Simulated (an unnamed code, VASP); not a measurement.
# ZnIn2Ga2O7 (glassy ZnIn2Ga2O7): VASP beside the unnamed code

One calculation is typed for both programs; each brings its own data sets. How far apart do they land? The cell is taken from a series of runs on this material, whose earlier steps may have relaxed, scaled, displaced or heated it; both programs get it as it stands.

Main program and level: unnamed code; plane waves, with VASP 6.6.1 beside it; LDA.

**1. Starting point**

The cell holds 108 atoms: 18 Ga, 18 In, 63 O and 9 Zn. Cell: a = 10.883 Å, b = 10.883 Å, c = 10.883 Å, α = 90.0°, β = 90.0°, γ = 90.0°. As first built, before any earlier steps moved the atoms or strained the cell (in the runner's words): 108 atoms (18 Fe, 18 Sc, 63 O, 9 Zn) placed at random at 4.03 g/cm^3, melted at 4500 K for 20 ps at fixed volume with the Morse and Coulomb pair potential with partial charges (Pedone, Malavasi, Menziani, Cormack and Segre, J. Phys. Chem. B 110, 11780 (2006)). Quenched from 4500 K to 300 K at 10 K/ps and fixed volume, held 20 ps at zero pressure. Then Fe was replaced by Ga, Sc was replaced by In (the potential has no terms for the new elements, so the cell is a start for a DFT relaxation).

**2. VASP: single point, LDA, pair 1**

A single point takes one fixed geometry, so differences don't come from the geometry; what else differs is listed under the comparison.

Lines of VASP's logs that name or quote its potential files are left out.

INCAR

```
SYSTEM = ZnIn2Ga2O7
PREC = Accurate
ENCUT = 600
EDIFF = 1E-06
NELM = 120
ISMEAR = 0
SIGMA = 0.025
LREAL = Auto
ALGO = Normal
GGA = PW92
NBANDS = 560
LORBIT = 11
LWAVE = .FALSE.
LCHARG = .FALSE.
ISIF = 2
LASPH = .TRUE.
GGA_COMPAT = .FALSE.
EFERMI = MIDGAP
NCORE = 2
```

POSCAR

```
ZnIn2Ga2O7
1.0
   10.8828600000      0.0000000000      0.0000000000
    0.0000000000     10.8828600000      0.0000000000
    0.0000000000      0.0000000000     10.8828600000
Ga In O Zn
18 18 63 9
Direct
    0.1310800000      0.1313500000      0.8616400000
    0.0598200000      0.7750800000      0.4051800000
    0.0975500000      0.9766000000      0.6020600000
    0.4224600000      0.1835700000      0.3203800000
    0.4677200000      0.4611700000      0.5634500000
    0.2627300000      0.7497700000      0.5967500000
    0.2072000000      0.5079200000      0.4303400000
    0.3201900000      0.2402400000      0.5750100000
    0.4568200000      0.4572200000      0.2800200000
    0.7319900000      0.6057700000      0.7587600000
    0.4052000000      0.7060000000      0.3895700000
    0.5982700000      0.6972900000      0.5571800000
    0.9144900000      0.0825700000      0.4484900000
    0.9693100000      0.8381000000      0.8026800000
    0.4496800000      0.9576000000      0.5806800000
    0.6032000000      0.9687800000      0.3467800000
    0.6224000000      0.1682500000      0.5557100000
    0.7814200000      0.8781000000      0.5298800000
    0.4480500000      0.6907800000      0.8362900000
    0.6867000000      0.5904500000      0.3198500000
    0.0579600000      0.8873900000      0.0962900000
    0.4603000000      0.9081700000      0.1097000000
    0.6575200000      0.8792000000      0.8114100000
    0.1860500000      0.3765700000      0.1339400000
    0.7353000000      0.0093100000      0.0493000000
    0.2488600000      0.9608700000      0.3653900000
    0.9413200000      0.4148200000      0.8651800000
    0.7947700000      0.3864000000      0.5227300000
    0.9728300000      0.1965300000      0.1249700000
    0.8475200000      0.1099700000      0.7298800000
[... 72 atom lines left out ...]
    0.4184100000      0.2434900000      0.0555800000
    0.7438900000      0.2412100000      0.2683400000
    0.2405000000      0.8733900000      0.8864600000
    0.2388400000      0.0883900000      0.0958300000
    0.0244500000      0.5771900000      0.2023800000
    0.6613300000      0.6229200000      0.0541400000
```

KPOINTS

```
Automatic mesh
0
Gamma
1 1 1
0 0 0
```

PAW data sets: Ga_d, In_d, O and Zn (LDA family, release 64).

Launch:

```sh
$ mpirun -np 8 vasp_gam
```

Numbers of over 12 decimals in the logs are rounded to 6 here.

The program printed:

```text
[banner, memory and clock lines left out]
running    8 mpi-ranks, on    1 nodes
[...]
|                                                                             |
|               ----> ADVICE to this user running VASP <----                  |
|                                                                             |
|     You enforced a specific xc type in the INCAR file but a different       |
|     [... a line on the potential file left out ...]
|     I HOPE YOU KNOW WHAT YOU ARE DOING!                                     |
|                                                                             |

 LDA part: xc-table for (Slater(with rela. corr.)+PW92), standard interpolation
 POSCAR, INCAR and KPOINTS ok, starting setup
[...]
entering main loop
       N       E                     dE             d eps       ncg     rms          rms(c)
DAV:   1     0.268638769822E+05    0.26864E+05   -0.40205E+05  1136   0.347E+03
DAV:   2     0.694865925831E+04   -0.19915E+05   -0.18780E+05  1120   0.107E+03
DAV:   3     0.591183280997E+03   -0.63575E+04   -0.60233E+04  1280   0.427E+02
DAV:   4    -0.630250027566E+03   -0.12214E+04   -0.11707E+04  1312   0.189E+02
[...]
DAV:  21    -0.663863285444E+03   -0.41231E-05   -0.49750E-05  1712   0.246E-02    0.112E-02
DAV:  22    -0.663863286393E+03   -0.94894E-06   -0.16275E-05  1272   0.110E-02    0.130E-02
DAV:  23    -0.663863286681E+03   -0.28753E-06   -0.13470E-06   680   0.591E-03
   1 F= -.66386329E+03 E0= -.66386329E+03  d E =-.686680-139
```

OUTCAR, selected parts (step 2):

```text
  Total       -3.1906422    -24.0878013    -12.2395682     16.9170847      8.4099727     -8.3838883
  in kB       -3.9660625    -29.9418489    -15.2141450     21.0284363     10.4538446    -10.4214209
  external PRESSURE =     -16.3740188 kB  Pullay stress =       0.0000000 kB

 POSITION                                       TOTAL-FORCE (eV/Angst)
 -----------------------------------------------------------------------------------
      1.42653      1.42946      9.37711        -0.457512     -0.954996      0.453288
      0.65101      8.43509      4.40952        -0.307881     -0.012063      0.776010
      1.06162     10.62820      6.55213        -0.641651     -0.027541     -0.319016
      4.59757      1.99777      3.48665         0.767715      0.260148      0.522275
      5.09013      5.01885      6.13195         0.150548      0.208836     -0.123220
[...]
9.03734     10.34764      9.20276         0.645782     -0.832232      0.713676
      8.46643      1.95347      1.19777         0.751912      0.397582     -0.271031
      3.25441      0.33149     10.15643        -0.221707      0.301250     -0.715027
      8.23092      4.80500      9.19710        -1.124452      1.559154     -0.548555
      2.34123      2.31283      7.97017        -0.384982     -0.331794     -0.411097
      0.91318     10.64844      8.43835        -0.019742      0.040301      0.325736
      4.74253      1.00384      1.83180        -1.055742      0.972368     -0.667608
      5.19733      9.71861      8.24638        -0.868190      1.053249     -1.187488
[...]
-----------------------------------------------------------------------------------
    total drift:                                0.013460      0.005120     -0.040473

  FREE ENERGIE OF THE ION-ELECTRON SYSTEM (eV)
  ---------------------------------------------------
  free  energy   TOTEN  =      -663.8632866806 eV

  energy  without entropy=     -663.8632866806  energy(sigma->0) =     -663.86328668

[... 3 further parts left out ...]
[key lines of the parts left out:]
E-fermi :   4.4160
```

The run ends at a pressure of -1.64 GPa, with forces up to 2.7 eV/Å.

**3. The unnamed code: single point, LDA, pair 1**

The unnamed code runs on its default PAW (the set named soft_2) files.

The same cell, functional (in two slightly different forms), mesh and smearing now go to the unnamed code, which takes its cutoff from its data sets.

input.yaml

```yaml
crystal:
  lattice:
    - [10.88286, 0.0, 0.0]
    - [0.0, 10.88286, 0.0]
    - [0.0, 0.0, 10.88286]
  atoms:
    - { symbol: Ga, position: [0.13108, 0.13135, 0.86164] }
    - { symbol: Ga, position: [0.05982, 0.77508, 0.40518] }
    - { symbol: Ga, position: [0.09755, 0.9766, 0.60206] }
    - { symbol: Ga, position: [0.42246, 0.18357, 0.32038] }
    - { symbol: Ga, position: [0.46772, 0.46117, 0.56345] }
    - { symbol: Ga, position: [0.26273, 0.74977, 0.59675] }
    - { symbol: Ga, position: [0.2072, 0.50792, 0.43034] }
    - { symbol: Ga, position: [0.32019, 0.24024, 0.57501] }
    - { symbol: Ga, position: [0.45682, 0.45722, 0.28002] }
    - { symbol: Ga, position: [0.73199, 0.60577, 0.75876] }
    - { symbol: Ga, position: [0.4052, 0.706, 0.38957] }
    - { symbol: Ga, position: [0.59827, 0.69729, 0.55718] }
    - { symbol: Ga, position: [0.91449, 0.08257, 0.44849] }
    - { symbol: Ga, position: [0.96931, 0.8381, 0.80268] }
    - { symbol: Ga, position: [0.44968, 0.9576, 0.58068] }
    - { symbol: Ga, position: [0.6032, 0.96878, 0.34678] }
    - { symbol: Ga, position: [0.6224, 0.16825, 0.55571] }
    - { symbol: Ga, position: [0.78142, 0.8781, 0.52988] }
    - { symbol: In, position: [0.44805, 0.69078, 0.83629] }
    - { symbol: In, position: [0.6867, 0.59045, 0.31985] }
    - { symbol: In, position: [0.05796, 0.88739, 0.09629] }
    - { symbol: In, position: [0.4603, 0.90817, 0.1097] }
    - { symbol: In, position: [0.65752, 0.8792, 0.81141] }
    - { symbol: In, position: [0.18605, 0.37657, 0.13394] }
    - { symbol: In, position: [0.7353, 0.00931, 0.0493] }
    - { symbol: In, position: [0.24886, 0.96087, 0.36539] }
    - { symbol: In, position: [0.94132, 0.41482, 0.86518] }
    - { symbol: In, position: [0.79477, 0.3864, 0.52273] }
    - { symbol: In, position: [0.97283, 0.19653, 0.12497] }
    - { symbol: In, position: [0.84752, 0.10997, 0.72988] }
[... 72 atom lines left out ...]
    - { symbol: Zn, position: [0.41841, 0.24349, 0.05558] }
    - { symbol: Zn, position: [0.74389, 0.24121, 0.26834] }
    - { symbol: Zn, position: [0.2405, 0.87339, 0.88646] }
    - { symbol: Zn, position: [0.23884, 0.08839, 0.09583] }
    - { symbol: Zn, position: [0.02445, 0.57719, 0.20238] }
    - { symbol: Zn, position: [0.66133, 0.62292, 0.05414] }
kpoints:
  mp_grid: { grid: [1, 1, 1] }
hamiltonian:
  xc: lda
scf:
  occupations: { method: gaussian, width: 0.025 }
output:
  forces: true
  stress: true
  populations: true
  dos:
    method: { smearing: { sigma: 0.15 } }
    de: 0.1
    projected: { site_lists: { Ga: [Ga], In: [In], O: [O], Zn: [Zn] } }
  eigenvalues: true
```

Launch:

```sh
$ dft run input.yaml --threads 4 --pin off --max-ram 8192MiB --backend cpu --events-out ev --progress --plain --runs-dir out
```

The program printed:

```text
Engine: dft, aarch64-unknown-linux-gnu
Pseudopotentials: kind: paw
Pseudopotential: Ga, paw, valence charge 13, recommended cutoff 420 eV (normal), Ga.paw
Pseudopotential: In, paw, valence charge 13, recommended cutoff 420 eV (normal), In.paw
Pseudopotential: O, paw, valence charge 6, recommended cutoff 420 eV (normal), O.paw
Pseudopotential: Zn, paw, valence charge 12, recommended cutoff 420 eV (normal), Zn.paw
Functional definition: SPW92
  exchange = slater_x
  correlation = pw_c
Crystal: 108 atoms, lattice volume = 1288.929 Å³
Basis set: ecut = 420 eV, 25269 PW (Γ)
Bands: 585, of which v1, the nominal top of the filled ones, is band 477 counted from 1 (476 counted from 0)
Symmetry: 1 space group operations
Space group: P1 (ITA 1), of the structure as read, at distance tolerance 1.1e-4 Å
k-points: 1
Non-local potential: Ga, projectors of the file, l = 0: 2, l = 1: 2, l = 2: 3, l = 3: 1
Non-local potential: In, projectors of the file, l = 0: 2, l = 1: 2, l = 2: 2, l = 3: 2
Non-local potential: O, projectors of the file, l = 0: 2, l = 1: 2, l = 2: 1
Non-local potential: Zn, projectors of the file, l = 0: 2, l = 1: 2, l = 2: 3, l = 3: 1
PAW form: soft (Blöchl's): semilocal exchange-correlation on the pseudo side does not see the compensation charge
PAW frozen core: Ga, regenerated for the run's functional, and the local potential with it (the file was generated under x = pbe(κ = 0.804, μ = 0.219515), c = pbe(β = 0.066725))
PAW frozen core: In, regenerated for the run's functional, and the local potential with it (the file was generated under x = pbe(κ = 0.804, μ = 0.219515), c = pbe(β = 0.066725))
PAW frozen core: O, regenerated for the run's functional, and the local potential with it (the file was generated under x = pbe(κ = 0.804, μ = 0.219515), c = pbe(β = 0.066725))
PAW frozen core: Zn, regenerated for the run's functional, and the local potential with it (the file was generated under x = pbe(κ = 0.804, μ = 0.219515), c = pbe(β = 0.066725))
PAW one-centre angular grid: Ga, 590 points (default); XC on 64 Gauss nodes
PAW one-centre angular grid: In, 590 points (default); XC on 64 Gauss nodes
PAW one-centre angular grid: O, 110 points (default); XC on 64 Gauss nodes
PAW one-centre angular grid: Zn, 590 points (default); XC on 64 Gauss nodes
Initial density: superposition of atomic densities (neutral atoms: chi_scale 0, normalization atom), corrected by the library's trained network
Initial wavefunctions: pseudopotential atomic-orbital guess
Functional: x = slater, c = lda
SCF iter   1: F=—  HF=-229156.802491 eV  |F-HF|=—  |Δ(HF+E_count)|=         —  Δρ=1.88e-2  dr2=3.88e0  ethr=1.77e-3  ⟨swp⟩=6.0  Hψ=2223  notcnv=0  defer=5
preconditioner: auto → Resta (q_TF=auto, 2.595 Å⁻¹)  ε∞=5.1  [insulator: Δε(μ)=0.755 eV  Ē_g=15.699 eV  σ=0.025 eV  W_gap=1.00  n_scr=388 (ndim 8)  ℏωp=31.9 eV  f_vac=0.075  D(μ)=0.00/eV (n_scr^D=0)  ε∞_Penn≈5.1]
SCF iter   2: F=—  HF=-229155.735864 eV  |F-HF|=—  |Δ(HF+E_count)|=    1.07e0  Δρ=4.66e-3  dr2=1.38e-1  ethr=4.07e-4  ⟨swp⟩=2.0  Hψ=1098  notcnv=0  defer=101
SCF iter   3: F=—  HF=-229155.694548 eV  |F-HF|=—  |Δ(HF+E_count)|=   4.13e-2  Δρ=2.07e-3  dr2=4.34e-2  ethr=1.45e-5  ⟨swp⟩=2.0  Hψ=909  notcnv=0  defer=101
SCF iter   4: F=—  HF=-229155.683375 eV  |F-HF|=—  |Δ(HF+E_count)|=   1.12e-2  Δρ=8.91e-4  dr2=8.32e-3  ethr=4.55e-6  ⟨swp⟩=2.0  Hψ=909  notcnv=0  defer=101
SCF iter   5: F=—  HF=-229155.681444 eV  |F-HF|=—  |Δ(HF+E_count)|=   1.93e-3  Δρ=2.68e-4  dr2=1.01e-3  ethr=8.72e-7  ⟨swp⟩=2.0  Hψ=939  notcnv=0  defer=101
SCF iter   6: F=—  HF=-229155.681320 eV  |F-HF|=—  |Δ(HF+E_count)|=   1.24e-4  Δρ=1.23e-4  dr2=2.23e-4  ethr=1.06e-7  ⟨swp⟩=2.0  Hψ=902  notcnv=0  defer=101
SCF iter   7: F=—  HF=-229155.681307 eV  |F-HF|=—  |Δ(HF+E_count)|=   1.34e-5  Δρ=5.08e-5  dr2=4.46e-5  ethr=2.33e-8  ⟨swp⟩=2.0  Hψ=946  notcnv=0  defer=101
SCF iter   8: F=—  HF=-229155.679177 eV  |F-HF|=—  |Δ(HF+E_count)|=   2.13e-3  Δρ=2.24e-5  dr2=7.02e-6  ethr=4.67e-9  ⟨swp⟩=2.0  Hψ=942  notcnv=0  defer=101
SCF iter   9: F=—  HF=-229155.679177 eV  |F-HF|=—  |Δ(HF+E_count)|=   7.16e-7  Δρ=8.77e-6  dr2=1.14e-6  ethr=7.35e-10  ⟨swp⟩=2.0  Hψ=958  notcnv=0  defer=101
SCF iter  10: F=—  HF=-229155.679177 eV  |F-HF|=—  |Δ(HF+E_count)|=   1.81e-7  Δρ=4.19e-6  dr2=2.55e-7  ethr=1.20e-10  ⟨swp⟩=2.0  Hψ=904  notcnv=0  defer=101
SCF iter  11: F=—  HF=-229155.679177 eV  |F-HF|=—  |Δ(HF+E_count)|=   5.33e-8  Δρ=3.29e-6  dr2=1.22e-7  ethr=1.05e-11  ⟨swp⟩=11.0  Hψ=2947  notcnv=0
SCF iter  12: F=-229155.679177 eV  HF=-229155.679177 eV  |F-HF|=6.69e-10  |Δ(HF+E_count)|=   2.37e-8  Δρ=7.57e-7  dr2=7.43e-9  ethr=1.05e-11  ⟨swp⟩=4.0  Hψ=1549  notcnv=0
SCF 1 converged in 12 iterations: F = -229155.679177 eV  dr2 = 7.43e-9
[...]
atom 100  Zn     0.36427908    -0.17583921    -0.45135189
  atom 101  Zn    -0.57392733    -0.07638654    -0.53448127
  atom 102  Zn     0.24920262     0.21085773     0.38430754
  atom 103  Zn     0.37288735    -0.27237809    -0.98069757
  atom 104  Zn    -0.15697921     0.64993562     0.94005354
  atom 105  Zn     0.52088633     0.25442013    -0.67210873
  atom 106  Zn     0.21694068    -0.16199413     0.26028427
  atom 107  Zn     0.77049877    -0.09049696     0.38057337
  atom 108  Zn    -0.72567343     0.09510042    -0.22079157
  max |Σ_I F_I| component: 1.62e-4 eV/Å
--- Stress (GPa, compression-positive) ---
       -1.062363       2.061578      -0.982628
        2.061578      -3.624634       1.013516
       -0.982628       1.013516      -2.183094
  P = ⅓ Tr σ = -2.2900 GPa (-22.900 kbar)
--- Band table (eV) ---
  k-point 0: bands = [... 473 lower, 7.8168, 7.8531, 7.8829, 7.9289, 8.8156, 10.8170, 11.0015, 11.2290, ... 104 higher]
--- Löwdin populations: 108 sites ---
  site symbol       q [e]
     0     Ga     12.1588
     1     Ga     12.0968
     2     Ga     12.0737
     3     Ga     12.1038
     4     Ga     12.0535
     5     Ga     12.0632
     6     Ga     12.0600
     7     Ga     12.0549
     8     Ga     12.0725
     9     Ga     12.1294
    10     Ga     12.0766
    11     Ga     12.0689
    12     Ga     12.0936
    13     Ga     12.0652
    14     Ga     12.0960
    15     Ga     12.0708
    16     Ga     12.0846
    17     Ga     12.0671
    18     In     11.9183
    19     In     11.8644
    20     In     11.9311
    21     In     11.9702
    22     In     11.8724
    23     In     11.9368
[...]
100     Zn     10.4876
   101     Zn     10.5279
   102     Zn     10.5406
   103     Zn     10.5081
   104     Zn     10.4993
   105     Zn     10.5133
   106     Zn     10.5470
   107     Zn     10.5278
  spilling = 0.004222 (of n_electrons = 954.000000)
```

It took 38 s on 4 threads of Arm Neoverse V2, shared host; peak memory 2.1 GiB.

In the SCF lines HF is the Harris–Foulkes energy and dr2 the Hartree energy of the density residual, in eV; the loop may stop once dr2 is under the threshold and the program's other checks hold. Hψ counts applications of the Hamiltonian.

**4. Side by side**

Known differences besides the potentials themselves: the cutoff is 420 eV in the unnamed code and 600 eV in VASP (PREC = Accurate, projectors in real space); VASP's log shows a relativistic correction to its local exchange, the unnamed code's none. Total energies have different zeros and are not compared.

The two programs side by side:

| quantity | unnamed code | VASP | difference |
| --- | --- | --- | --- |
| pressure (GPa) | -2.29 | -1.64 | -0.65 |
| gap on the k mesh (eV) | 0.887 | 0.890 | -0.003 |

Forces on 10 of the 108 atoms, those with the largest forces and the largest differences (eV/Å; atoms numbered as in POSCAR):

| atom | unnamed code x, y, z | VASP x, y, z |
| --- | --- | --- |
| Ga9 | -0.064, -1.635, 0.046 | 0.002, -1.692, 0.068 |
| Ga16 | 1.119, 0.940, 1.056 | 1.182, 0.945, 1.081 |
| In20 | 0.045, -1.800, 0.535 | 0.064, -1.805, 0.548 |
| O40 | -0.858, -0.418, 0.232 | -0.783, -0.375, 0.208 |
| O53 | -0.515, 0.166, 1.914 | -0.528, 0.140, 1.913 |
| O57 | -1.111, 1.581, -0.565 | -1.124, 1.559, -0.549 |
| O68 | -1.283, 0.720, 0.312 | -1.372, 0.751, 0.314 |
| O75 | -0.362, -1.175, -1.952 | -0.344, -1.194, -1.912 |
| O81 | -0.130, -0.062, -1.973 | -0.128, -0.059, -2.007 |
| O93 | 0.791, -2.392, 1.045 | 0.794, -2.395, 1.040 |

The forces differ by 27 meV/Å r.m.s., which is 3.9 % of the r.m.s. force of 0.697 eV/Å (both taken over all components). A gap on the mesh is an upper bound, since the band edges may lie between its points.

(Part 1 of 2 ends here.)

[Lines on the potential files, build, host, timing and source positions are cut from VASP's logs without a mark.]

[Logs are printed without paths, hosts, clocks, repeated set-up lines and the standing remarks that a program may print on its own settings, such as how far it seeks lower states.]

[Hosts, paths, dates, database ids (printed as entryN), source tags and the programs' standing remarks are cut or masked in the printed files.]

[VASP runs that did not converge can be left out without a line of their own.]
